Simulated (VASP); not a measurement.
Something may be wrong with this VASP 6.6.1 calculation of Nb2GaC.

Contents of INCAR:

```
SYSTEM = Nb2GaC
PREC = Accurate ; ENCUT = 520
EDIFF = 1E-6 ; ISMEAR = -1
SIGMA = 0.05 ; LREAL = .FALSE.
LASPH = .TRUE. ; NELM = 73
ALGO = Normal ; ISIF = 2
LWAVE = .FALSE. ; LCHARG = .TRUE.
GGA = MK ; LUSE_VDW = .TRUE.
AGGAC = 0.0 ; PARAM1 = 0.1234
PARAM2 = 0.711357 ; ZAB_VDW = -1.8867
LELF = .TRUE. ; LVHAR = .TRUE.
```

Contents of KPOINTS:

```
Automatic mesh
0
G
  1 1 1
  0 0 0
```

File POSCAR:

```
Nb2GaC
1.0
    3.1497489478      0.0000000000      0.0000000000
   -1.5748744739      2.7277626044      0.0000000000
    0.0000000000      0.0000000000     13.5969592300
Nb Ga C
4 2 2
Direct
    0.6683470000      0.3257170000      0.5891420000
    0.3419880000      0.6738180000      0.4087490000
    0.3309040000      0.6686350000      0.0802300000
    0.6642330000      0.3303260000      0.9095420000
    0.3415460000      0.6718510000      0.7537450000
    0.6464310000      0.3257920000      0.2445150000
    0.0134390000      0.0031790000      0.5048690000
   -0.0025400000      0.0147570000      0.0009800000
```

Potentials or basis: VASP PAW PBE potentials, release 54 (Nb_sv, Ga_d, C).

Command:

```bash
$ cat potpaw_PBE.54/Nb_sv/POTCAR potpaw_PBE.54/Ga_d/POTCAR potpaw_PBE.54/C/POTCAR > POTCAR
$ mpirun -np 1 vasp_std > vasp.out
```

OUTCAR:

```text
SYSTEM = Nb2GaC
   PREC = Accurate
   ENCUT = 520
   EDIFF = 1E-6
   ISMEAR = -1
   LREAL = .FALSE.
   LASPH = .TRUE.
   NELM = 73
   ISIF = 2
   GGA = MK

 ion  position               nearest neighbor table
   1  0.668  0.326  0.589-   7 2.12   7 2.15   7 2.17   5 2.86   5 2.89   5 2.90   2 3.03
   2  0.342  0.674  0.409-   7 2.22   7 2.25   7 2.25   6 2.86   6 2.86   6 2.93   1 3.03
   3  0.331  0.669  0.080-   8 2.08   8 2.11   8 2.14   6 2.86   6 2.87   6 2.91   4 2.94   4 2.95
                             4 2.96
   4  0.664  0.330  0.910-   8 2.16   8 2.20   8 2.24   5 2.78   5 2.79   5 2.81   3 2.94   3 2.95
                             3 2.96
   5  0.342  0.672  0.754-   4 2.78   4 2.79   4 2.81   1 2.86   1 2.89   1 2.90
[... 199 lines left out ...]
 -----------------------------------------------------------------------------
  energy-cutoff  :      520.00
  volume of cell :      116.82
      direct lattice vectors                 reciprocal lattice vectors
     3.149748948  0.000000000  0.000000000     0.317485621  0.183300409  0.000000000
    -1.574874474  2.727762604  0.000000000     0.000000000  0.366600817  0.000000000
     0.000000000  0.000000000 13.596959230     0.000000000  0.000000000  0.073545856

 POSITION                                       TOTAL-FORCE (eV/Angst)
 -----------------------------------------------------------------------------------
      1.59216      0.88848      8.01054         0.103316      0.123989    -11.122996
      0.01600      1.83802      5.55774         0.063111     -0.015843      7.758567
     -0.01075      1.82388      1.09088        -0.143089      0.271171    -10.361648
      1.57195      0.90105     12.36701        -0.141570      0.205422      8.123929
      0.01770      1.83265     10.24864        -0.015966      0.012244     -0.596211
      1.52301      0.88868      3.32466         0.047069      0.044401      0.082771
      0.03732      0.00867      6.86468        -0.218434     -0.114172      3.023060
      3.11851      0.04025      0.01333         0.305564     -0.527211      3.092527
 -----------------------------------------------------------------------------------
    total drift:                               -0.000348      0.000147      0.000116

  FREE ENERGIE OF THE ION-ELECTRON SYSTEM (eV)
  ---------------------------------------------------
  free  energy   TOTEN  =       -50.6570683781 eV

  energy  without entropy=      -50.4485516174  energy(sigma->0) =      -50.55281000

Total vdW correction in eV:     11.6665881
```

On the terminal:

```text
POSCAR found type information on POSCAR NbGaC
 POSCAR found :  3 types and       8 ions
 scaLAPACK will be used
[... 26 lines left out ...]
 FFT: planning ... GRID
 WAVECAR not read
 entering main loop
```

**Question.** Diagnose the run.

**Answer.** The run converged. The input holds a flaw that was put in on purpose: one k point for a small cell (k = 1 × 1 × 1). The program doesn't stop on it, so the numbers can't be trusted though the run ends normally.

Time and hardware: the rev-vdW-DF2 single point behind this (8 atoms in its input) took 1.8 min of wall time on one MPI rank of Intel Xeon 6975P-C (Granite Rapids). The host was shared with other jobs.
